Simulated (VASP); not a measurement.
# ZrTaC2 (R-3m) in VASP: notebook, part 2 of 2

VASP 6.6.1.

## (3) Single point, r2SCAN

POSCAR reads:

```
ZrTaC2
1.0
    1.6162758800      0.9331573200      5.3064719000
   -1.6162758800      0.9331573200      5.3064719000
    0.0000000000     -1.8663146300      5.3064719000
Zr Ta C
1 1 2
Direct
    0.0000000000      0.0000000000      0.0000000000
    0.4999999991      0.4999999991      0.5000000018
    0.7547232289      0.7547232289      0.7547232329
    0.2452767694      0.2452767694      0.2452767707
```

INCAR.step1 reads:

```
PREC     = Accurate       # precision mode
ENCUT    = 660            # plane-wave cutoff, eV
ISMEAR   = 0              # smearing method
SIGMA    = 0.2            # smearing width, eV
LREAL    = F              # projectors in reciprocal space
LASPH    = T              # aspherical terms in the spheres
NELM     = 120            # most SCF steps
NBANDS   = 24             # bands
GGA      = PE             # functional
ALGO     = Normal         # electronic algorithm
EDIFF    = 1E-5           # SCF threshold, eV
LWAVE    = T              # write WAVECAR
LCHARG   = F              # write CHGCAR
GGA_COMPAT= F
```

INCAR.step2 reads:

```
PREC     = Accurate       # precision mode
ENCUT    = 660            # plane-wave cutoff, eV
EDIFF    = 1E-6           # SCF threshold, eV
ISMEAR   = 0              # smearing method
SIGMA    = 0.2            # smearing width, eV
LREAL    = F              # projectors in reciprocal space
LASPH    = T              # aspherical terms in the spheres
NELM     = 120            # most SCF steps
ALGO     = Normal         # electronic algorithm
ISIF     = 2              # what is computed and relaxed
LWAVE    = F              # write WAVECAR
LCHARG   = F              # write CHGCAR
METAGGA  = R2SCAN         # meta-GGA
LMIXTAU  = T            
NBANDS   = 24             # bands
ISTART   = 1            
GGA_COMPAT= F
```

KPOINTS reads:

```
regular mesh
0
Gamma
  9 9 9
```

Potentials or basis: VASP PAW PBE potentials, release 64 (Zr_sv, Ta_pv, C).

The run is started by

```console
$ cat potpaw_PBE.64/Zr_sv/POTCAR potpaw_PBE.64/Ta_pv/POTCAR potpaw_PBE.64/C/POTCAR > POTCAR
$ cp INCAR.step1 INCAR
$ mpirun -np 1 vasp_std > vasp.out
$ cp INCAR.step2 INCAR
$ mpirun -np 1 vasp_std > vasp.out
```

OUTCAR:

```text
PREC = Accurate
   ENCUT = 660
   EDIFF = 1E-6
   ISMEAR = 0
   LREAL = F
   LASPH = T
   NELM = 120
   ISIF = 2
   METAGGA = R2SCAN
   ISTART = 1

 ion  position               nearest neighbor table
   1  0.000  0.000  0.000-   3 2.33   3 2.33   4 2.33   4 2.33   4 2.33   3 2.33   2 3.24   2 3.24
                             2 3.24   2 3.24   2 3.24   2 3.24
   2  0.500  0.500  0.500-   3 2.25   4 2.25   3 2.25   3 2.25   4 2.25   4 2.25   1 3.24   1 3.24
                             1 3.24   1 3.24   1 3.24   1 3.24
   3  0.755  0.755  0.755-   2 2.25   2 2.25   2 2.25   1 2.33   1 2.33   1 2.33
   4  0.245  0.245  0.245-   2 2.25   2 2.25   2 2.25   1 2.33   1 2.33   1 2.33

  LATTYP: Found a trigonal (rhomboedric) cell.
 ALAT       =     5.6251021617
 COS(alpha) =     0.8348798204

  Lattice vectors:

 A1 = (   1.6162758800,   0.9331573200,   5.3064719000)
 A2 = (  -1.6162758800,   0.9331573200,   5.3064719000)
 A3 = (   0.0000000000,  -1.8663146300,   5.3064719000)

Analysis of symmetry for initial positions (statically):
[... 171 lines left out ...]
  ext. energy  EPLUGINS =         0.00000000
  ---------------------------------------------------
  free energy    TOTEN  =       -94.81276543 eV

  energy without entropy =      -94.78858089  energy(sigma->0) =      -94.80067316

 E-fermi :   9.3978     XC(G=0): -13.5605

 val. band max:        9.3670864436   @ k =  -0.3333   0.1111   0.1111
 cond. band min:       9.4022392667   @ k =   0.3333   0.1111   0.0000
 fundamental gap:      0.0351528231
 Fermi energy:         9.3978366303

 k-point     1 :       0.0000    0.0000    0.0000
  band No.  band energies     occupation
      1     -41.1727      2.00000
      2     -27.1071      2.00000
      3     -26.8833      2.00000
      4     -26.8833      2.00000
      5     -18.7216      2.00000
      6     -18.1945      2.00000
[... 637 lines left out ...]
     23      16.0949      0.00000
     24      17.1319      0.00000

 [... further k-points ...]
[... 5 lines left out ...]
  --------------------------------------------------------------------------------------
  -------------------------------------------------------------------------------------
  Total       -0.0207630     -0.0207630      0.0622689      0.0000000      0.0000000      0.0000000
  in kB       -0.6927445     -0.6927445      2.0775646      0.0000000      0.0000000      0.0000000
  external PRESSURE =       0.2306919 kB  Pullay stress =       0.0000000 kB

 VOLUME and BASIS-vectors are now :
 -----------------------------------------------------------------------------
  energy-cutoff  :      660.00
  volume of cell :       48.02
      direct lattice vectors                 reciprocal lattice vectors
     1.616275880  0.933157320  5.306471900     0.309353129  0.178605112  0.062816376
    -1.616275880  0.933157320  5.306471900    -0.309353129  0.178605112  0.062816376
     0.000000000 -1.866314630  5.306471900     0.000000000 -0.357210223  0.062816376

 POSITION                                       TOTAL-FORCE (eV/Angst)
 -----------------------------------------------------------------------------------
      0.00000      0.00000      0.00000         0.000000      0.000000     -0.000000
      0.00000     -0.00000      7.95971         0.000000      0.000000     -0.000000
      0.00000      0.00000     12.01475        -0.000000     -0.000000     -0.006804
      0.00000      0.00000      3.90466        -0.000000      0.000000      0.006804
 -----------------------------------------------------------------------------------
    total drift:                                0.000000      0.000004     -0.000000

  FREE ENERGIE OF THE ION-ELECTRON SYSTEM (eV)
  ---------------------------------------------------
  free  energy   TOTEN  =       -94.8127654285 eV

  energy  without entropy=      -94.7885808882  energy(sigma->0) =      -94.80067316
```

OUTCAR.step1:

```text
PREC = Accurate
   ENCUT = 660
   ISMEAR = 0
   LREAL = F
[... 879 lines left out ...]
      0.00000      0.00000      0.00000         0.000000      0.000000     -0.000000
      0.00000     -0.00000      7.95971        -0.000000      0.000000     -0.000000
      0.00000      0.00000     12.01475         0.000000     -0.000000     -0.067367
      0.00000      0.00000      3.90466         0.000000      0.000000      0.067367
 -----------------------------------------------------------------------------------
    total drift:                                0.000000      0.000004     -0.000000

  FREE ENERGIE OF THE ION-ELECTRON SYSTEM (eV)
  ---------------------------------------------------
  free  energy   TOTEN  =       -41.8771299716 eV

  energy  without entropy=      -41.8511432845  energy(sigma->0) =      -41.86413663
```

Wall time 9 min (1 thread of Intel Xeon 6975P-C (Granite Rapids), shared host); peak memory 0.46 GiB.

What came out:

| Property | Result |
| --- | --- |
| Free energy | -94.8128 eV |
| Pressure | 0.0 GPa |
| Largest force | 0.007 eV/Å |
| Band gap on the k mesh | zero (an odd number of electrons rules out a gap without spin polarisation) |

Forces on the atoms (eV/Å):
```
Zr   0.000  0.000  0.000
Ta   0.000  0.000  0.000
C    0.000  0.000 -0.007
C    0.000  0.000  0.007
```

Stress tensor (GPa, compression positive):
```
-0.07  0.00  0.00
 0.00 -0.07  0.00
 0.00  0.00  0.21
```

Caveat: the PAW data sets were made with another functional, which shifts forces and pressure a little; spin-orbit coupling is left out, which moves the levels of the heavy elements.
